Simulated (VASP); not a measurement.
# Lattice of TePd across functionals and dispersion corrections

Aim: relax TePd at several levels and hold each cell against experiment. The levels: LDA, PBEsol, r2SCAN, r2SCAN + rVV10, optB88-vdW, rev-vdW-DF2, AM05 and HSE06. The start is a cell from a database of measured crystal structures.

Program: VASP 6.6.1. Level of theory: LDA; plane waves and PAW (Te, Pd), in the first sound run; inputs show where later runs differ. Results are calculated unless marked as measured.

**Measured values to reproduce.**

For PdTe, NiAs-type hexagonal (crystals of an earlier study), “Multigap nodeless superconductivity in the topological semimetal PdTe” (2023, arxiv:2310.08462) quotes earlier work: lattice constant a (a = b, quoted from earlier experiment) 4.152 Å [literature value cited from an earlier report, not this sample; measurement temperature …]; lattice constant c (c, quoted from earlier experiment) 5.671 Å [literature value cited from an earlier report, not this sample; measurement temperature …].

**1. Starting point**

Before any relaxation, the start is as follows. It takes space group P6_3/mmc (No. 194, hexagonal). Conventional cell: a = 4.152 Å, b = 4.152 Å, c = 5.672 Å, α = 90.00°, β = 90.00°, γ = 120.00°. Te has 6 Pd at 2.79 Å nearest. Pd has 6 Te at 2.79 Å and 2 Pd at 2.84 Å nearest. Farther neighbours and most contacts between anions are not listed.

**2. Relaxation with LDA, k-mesh 5×5×4**

Properties are meant for the cell that this level of theory prefers, so cell and atoms are relaxed first (ISIF = 3) until forces and stress are small; EDIFFG sets the threshold. LDA, the lowest rung, knows the local density alone.

INCAR reads:

```
SYSTEM = TePd
PREC = Accurate
ENCUT = 520
EDIFF = 1E-06
NELM = 100
ISMEAR = -1
SIGMA = 0.05
LREAL = .FALSE.
ALGO = Normal
GGA = CA
NBANDS = 22
LASPH = .TRUE.
LORBIT = 11
LWAVE = .FALSE.
LCHARG = .FALSE.
KPAR = 4
IBRION = 2
NSW = 60
ISIF = 3
EDIFFG = -0.01
```

POSCAR reads:

```
TePd
1.0
    4.1521000000      0.0000000000      0.0000000000
   -2.0760500000      3.5958240791      0.0000000000
    0.0000000000      0.0000000000      5.6719000000
Te Pd
2 2
Direct
    0.3333333333      0.6666666667      0.2500000000
    0.6666666667      0.3333333333      0.7500000000
    0.0000000000      0.0000000000      0.0000000000
    0.0000000000      0.0000000000      0.5000000000
```

KPOINTS reads:

```
Automatic mesh
0
Gamma
5 5 4
0 0 0
```

The projector-augmented-wave data sets are Te and Pd (PBE family, release 64).

The run is started by

```console
$ mpirun -np 4 vasp_std
```

What it wrote:

```text
[banner, memory and clock lines left out]
running    4 mpi-ranks, on    1 nodes
 distrk:  each k-point on    1 cores,    4 groups
 distr:  one band on    1 cores,    1 groups

 POSCAR found type information on POSCAR TePd
 POSCAR found :  2 types and       4 ions
|                                                                             |
|               ----> ADVICE to this user running VASP <----                  |
|                                                                             |
|     You enforced a specific xc type in the INCAR file but a different       |
|     [... a line on the potential file left out ...]
|     I HOPE YOU KNOW WHAT YOU ARE DOING!                                     |
|                                                                             |

 LDA part: xc-table for (Slater(with rela. corr.)+CA(PZ))
 , standard interpolation
 POSCAR, INCAR and KPOINTS ok, starting setup
 FFT: planning ... GRIDC
 FFT: planning ... GRID_SOFT
 FFT: planning ... GRID
 WAVECAR not read
 entering main loop
       N       E                     dE             d eps       ncg     rms          rms(c)
DAV:   1     0.172367750816E+03    0.17237E+03   -0.14088E+04   660   0.129E+03
DAV:   2    -0.149017695753E+02   -0.18727E+03   -0.17586E+03   744   0.259E+02
DAV:   3    -0.224764838658E+02   -0.75747E+01   -0.73350E+01   806   0.515E+01
DAV:   4    -0.225911249124E+02   -0.11464E+00   -0.11457E+00   764   0.674E+00
DAV:   5    -0.225936076434E+02   -0.24827E-02   -0.24826E-02   786   0.974E-01    0.154E+01
DAV:   6    -0.222797847434E+02    0.31382E+00   -0.11949E+00   720   0.103E+01    0.870E+00
DAV:   7    -0.222119760571E+02    0.67809E-01   -0.34336E-01   702   0.607E+00    0.324E+00
DAV:   8    -0.221720528454E+02    0.39923E-01   -0.15182E-01   738   0.375E+00    0.985E-01
DAV:   9    -0.221721202358E+02   -0.67390E-04   -0.50209E-03   726   0.434E-01    0.703E-01
DAV:  10    -0.221714754008E+02    0.64483E-03   -0.35429E-03   714   0.426E-01    0.135E-01
DAV:  11    -0.221713322132E+02    0.14319E-03   -0.26022E-04   762   0.160E-01    0.804E-02
DAV:  12    -0.221713205875E+02    0.11626E-04   -0.58227E-05   726   0.502E-02    0.191E-02
DAV:  13    -0.221713193662E+02    0.12213E-05   -0.45518E-06   708   0.169E-02    0.138E-02
DAV:  14    -0.221713193341E+02    0.32172E-07   -0.19208E-07   354   0.319E-03
   1 F= -.22171319E+02 E0= -.22163225E+02  d E =-.221713E+02
 curvature:   0.00 expect dE= 0.000E+00 dE for cont linesearch  0.000E+00
 trial: gam= 0.00000 g(F)=  0.460E-47 g(S)=  0.114E+00 ort = 0.000E+00 (trialstep = 0.100E+01)
 search vector abs. value=  0.114E+00
 bond charge predicted
       N       E                     dE             d eps       ncg     rms          rms(c)
DAV:   1    -0.234603542912E+02   -0.12890E+01   -0.21228E+01   702   0.404E+01    0.881E+00
DAV:   2    -0.224217783048E+02    0.10386E+01   -0.69005E+00   690   0.251E+01    0.324E+00
DAV:   3    -0.221857607858E+02    0.23602E+00   -0.53912E-01   696   0.839E+00    0.147E+00
DAV:   4    -0.221623397403E+02    0.23421E-01   -0.95835E-02   720   0.141E+00    0.541E-01
DAV:   5    -0.221559543213E+02    0.63854E-02   -0.17077E-02   738   0.965E-01    0.476E-01
DAV:   6    -0.221562384356E+02   -0.28411E-03   -0.28711E-03   708   0.326E-01    0.279E-01
DAV:   7    -0.221560559812E+02    0.18245E-03   -0.40206E-04   696   0.190E-01    0.214E-01
DAV:   8    -0.221560720771E+02   -0.16096E-04   -0.58873E-05   690   0.499E-02    0.324E-02
DAV:   9    -0.221560615865E+02    0.10491E-04   -0.26263E-05   738   0.500E-02    0.137E-02
DAV:  10    -0.221560618413E+02   -0.25479E-06   -0.37080E-06   674   0.982E-03
   2 F= -.22156062E+02 E0= -.22149392E+02  d E =0.152575E-01
[...]
3 F= -.22197707E+02 E0= -.22190304E+02  d E =-.263875E-01
[...]
4 F= -.22198926E+02 E0= -.22191479E+02  d E =-.121891E-02
 trial-energy change:   -0.001219  1 .order   -0.001234   -0.001686   -0.000782
 step:   1.8564(harm=  1.6595)  dis= 0.00000  next Energy=   -22.199331 (dE=-0.162E-02)
 bond charge predicted
       N       E                     dE             d eps       ncg     rms          rms(c)
DAV:   1    -0.222022328638E+02   -0.33067E-02   -0.16711E-01   684   0.268E+00    0.292E-01
DAV:   2    -0.221999570165E+02    0.22758E-02   -0.29884E-03   690   0.512E-01    0.155E-01
DAV:   3    -0.221993155095E+02    0.64151E-03   -0.10479E-03   740   0.282E-01    0.689E-02
DAV:   4    -0.221992025758E+02    0.11293E-03   -0.22888E-04   756   0.123E-01    0.265E-02
DAV:   5    -0.221992025151E+02    0.60713E-07   -0.19461E-05   704   0.295E-02    0.179E-02
DAV:   6    -0.221992021521E+02    0.36301E-06   -0.14193E-06   414   0.797E-03
   5 F= -.22199202E+02 E0= -.22191694E+02  d E =-.149527E-02
 curvature:  -0.79 expect dE=-0.300E-04 dE for cont linesearch -0.281E-04
 trial: gam= 0.00000 g(F)=  0.106E-47 g(S)=  0.382E-04 ort =-0.262E-03 (trialstep = 0.108E+01)
 search vector abs. value=  0.382E-04
 reached required accuracy - stopping structural energy minimisation
```

Wall time 32 s (4 MPI ranks of AMD EPYC 7R43, shared host); peak memory 0.63 GiB.

The logs omit lines about the potential files and the build; timing stands in the text.

OUTCAR, selected parts (step 2):

```text
ion  position               nearest neighbor table
   1  0.333  0.667  0.250-   3 2.79   4 2.79   3 2.79   4 2.79   3 2.79   4 2.79
   2  0.667  0.333  0.750-   3 2.79   4 2.79   3 2.79   4 2.79   3 2.79   4 2.79
   3  0.000  0.000  0.000-   1 2.79   2 2.79   2 2.79   1 2.79   2 2.79   1 2.79   4 2.84   4 2.84

  LATTYP: Found a hexagonal cell.
 ALAT       =     4.1521000000
 C/A-ratio  =     1.3660316466

 Subroutine GETGRP returns: Found 24 space group operations
 (whereof 12 operations were pure point group operations)

The static configuration has the point symmetry D_3d.
 The point group associated with its full space group is D_6h.

 Found     15 irreducible k-points:

   k-points           NKPTS =     15   k-points in BZ     NKDIM =     15   number of bands    NBANDS=     22

   dimension x,y,z NGX =    32 NGY =   32 NGZ =   42
   dimension x,y,z NGXF=    64 NGYF=   64 NGZF=   84

   ENCUT  =  520.0 eV  38.22 Ry    6.18 a.u.   7.72  7.72 10.55*2*pi/ulx,y,z

   NELECT =      32.0000    total number of electrons

 k-points in reciprocal lattice and weights: Automatic mesh
   0.00000000  0.00000000  0.00000000       0.010
   0.20000000 -0.00000000  0.00000000       0.060
   0.40000000 -0.00000000  0.00000000       0.060
   0.20000000  0.20000000  0.00000000       0.060
   0.40000000  0.20000000  0.00000000       0.060
   0.00000000  0.00000000  0.25000000       0.020
   0.20000000 -0.00000000  0.25000000       0.120
   0.40000000 -0.00000000  0.25000000       0.120
   0.20000000  0.20000000  0.25000000       0.120
[...]
0.20000000  0.20000000  0.50000000       0.060
   0.40000000  0.20000000  0.50000000       0.060

 average (electrostatic) potential at core
       1 -85.4762       2 -85.4762       3 -71.2639       4 -71.2639

 E-fermi :   9.4062

 k-point     1 :       0.0000    0.0000    0.0000
  band No.  band energies     occupation
    ...
     11       7.1611      2.00000
     12       7.1611      2.00000
     13       8.2131      2.00000
     14       8.2131      2.00000
     15       9.2080      1.96273
     16       9.9264      0.00006
     17      11.2066      0.00000
     18      11.2066      0.00000
     19      11.5728      0.00000
     20      12.8118      0.00000
    ...

 k-point     2 :       0.2000   -0.0000    0.0000
  band No.  band energies     occupation
    ...
     11       6.9439      2.00000
     12       7.1009      2.00000
     13       7.1630      2.00000
     14       7.7645      2.00000
     15       8.8998      1.99992
     16       9.5608      0.08678
     17      10.3307      0.00000
     18      11.1627      0.00000
     19      12.9192      0.00000
     20      14.3440      0.00000
    ...

 k-point     3 :       0.4000   -0.0000    0.0000
  band No.  band energies     occupation
    ...
     12       6.5917      2.00000
     13       7.0291      2.00000
     14       7.1740      2.00000
     15       7.5893      2.00000
     16       8.0222      2.00000
     17      10.3399      0.00000
     18      11.6208      0.00000
     19      13.0473      0.00000
     20      13.8131      0.00000
     21      14.4556      0.00000
    ...

  Total       -0.0310947     -0.0310947      0.0350698      0.0000000     -0.0000000      0.0000000
  in kB       -0.6052570     -0.6052570      0.6826329      0.0000000     -0.0000000      0.0000000
  external PRESSURE =      -0.1759604 kB  Pullay stress =       0.0000000 kB

  energy-cutoff  :      520.00
  volume of cell :       82.31
      direct lattice vectors                 reciprocal lattice vectors
     4.132330514  0.000000000 -0.000000000     0.241994196  0.139715414  0.000000000
    -2.066165257  3.578703202  0.000000000     0.000000000  0.279430828  0.000000000
     0.000000000  0.000000000  5.565904425     0.000000000 -0.000000000  0.179665320

 POSITION                                       TOTAL-FORCE (eV/Angst)
 -----------------------------------------------------------------------------------
     -0.00000      2.38580      1.39148         0.000000     -0.000000      0.000000
      2.06617      1.19290      4.17443        -0.000000      0.000000      0.000000
      0.00000      0.00000      5.56590         0.000000      0.000000      0.000000
      0.00000      0.00000      2.78295        -0.000000      0.000000      0.000000
 -----------------------------------------------------------------------------------
    total drift:                               -0.000000      0.000000     -0.000000

  FREE ENERGIE OF THE ION-ELECTRON SYSTEM (eV)
  ---------------------------------------------------
  free  energy   TOTEN  =       -22.1992021521 eV

  energy  without entropy=      -22.1841852463  energy(sigma->0) =      -22.19169370

 reached required accuracy - stopping structural energy minimisation

 total charge
# of ion       s       p       d       tot
------------------------------------------
    1        1.403   1.844   0.084   3.330
    2        1.403   1.844   0.084   3.330
    3        0.431   0.495   8.641   9.566
    4        0.431   0.495   8.641   9.566
--------------------------------------------------
tot          3.666   4.678  17.449  25.794

[... 3 further parts left out ...]
```

CONTCAR:

```
TePd
   1.00000000000000
     4.1323305142952851    0.0000000000000000   -0.0000000000000000
    -2.0661652571476425    3.5787032022592871    0.0000000000000000
     0.0000000000000000    0.0000000000000000    5.5659044245891689
  Te              Pd
     2     2
Direct
     0.3333333332999970    0.6666666667000030    0.2500000000000000
     0.6666666667000030    0.3333333332999970    0.7500000000000000
     0.0000000000000000    0.0000000000000000    1.0000000000000000
     0.0000000000000000    0.0000000000000000    0.5000000000000000
```

The k-mesh is coarse for a metal. The PAW data sets were made with PBE, though LDA sets exist; this is a small mismatch. The run keeps the 24 symmetry operations of its start, so it cannot find a distortion of lower symmetry.

The steps of the relaxation:

```csv
step,energy less that of the first step (eV),largest force (eV/Å),pressure (GPa),volume (Å³)
1,0.0000,0.0000,-3.32,84.68
2,0.0153,0.0000,4.92,79.42
3,-0.0264,0.0000,0.06,82.28
4,-0.0276,0.0000,0.01,82.30
5,-0.0279,0.0000,-0.02,82.31
```

```csv
"conventional cell, symmetrised",before,after,change
a (Å),4.152,4.132,-0.5 %
b (Å),4.152,4.132,-0.5 %
c (Å),5.672,5.566,-1.9 %
volume (Å³/atom),21.17,20.58,-2.8 %
```

Final coordinates:

```cif
data_structure
_symmetry_space_group_name_H-M 'P 1'
_symmetry_Int_Tables_number 1
_cell_length_a 4.1323
_cell_length_b 4.1323
_cell_length_c 5.5659
_cell_angle_alpha 90.000
_cell_angle_beta 90.000
_cell_angle_gamma 120.000
_cell_volume 82.31
loop_
_atom_site_label
_atom_site_type_symbol
_atom_site_fract_x
_atom_site_fract_y
_atom_site_fract_z
_atom_site_occupancy
Te1 Te 0.33333 0.66667 0.25000 1
Te2 Te 0.66667 0.33333 0.75000 1
Pd3 Pd 0.00000 0.00000 0.00000 1
Pd4 Pd 0.00000 0.00000 0.50000 1
```

This step gave:

| Property | Result |
| --- | --- |
| electrons | 32 |
| bands | 22 |
| irreducible k-points | 15 |
| symmetry operations | 24 |
| free energy (TOTEN) | -22.20 eV |
| energy at zero smearing | -22.19 eV |
| Fermi energy | 9.406 eV |
| pressure | -0.01760 GPa |
| metallic | yes |
| SCF cycles over all ionic steps | 45 |

It ends with forces that vanish by symmetry and a pressure of -0.02 GPa. The volume lies -2.8 % from that of the database's start, which holds the thermal and zero-point expansion of its experiment. The conventional cell has a = 4.132 and c = 5.566 Å.

(Continued in part 2 of 4.)

[Lines on the potential files, build, host, timing and source positions are cut from VASP's logs without a mark.]

[Logs are printed without paths, hosts, clocks, repeated set-up lines and the standing remarks that a program may print on its own settings, such as how far it seeks lower states.]

[Hosts, paths, dates, database ids (printed as entryN), source tags and the programs' standing remarks are cut or masked in the printed files.]

[A measured line is paired with the nearest computed mode of its activity, which favours agreement.]

[In band tables of VASP the shares of atoms and orbitals are scaled to a sum of 1 inside the atoms' spheres.]
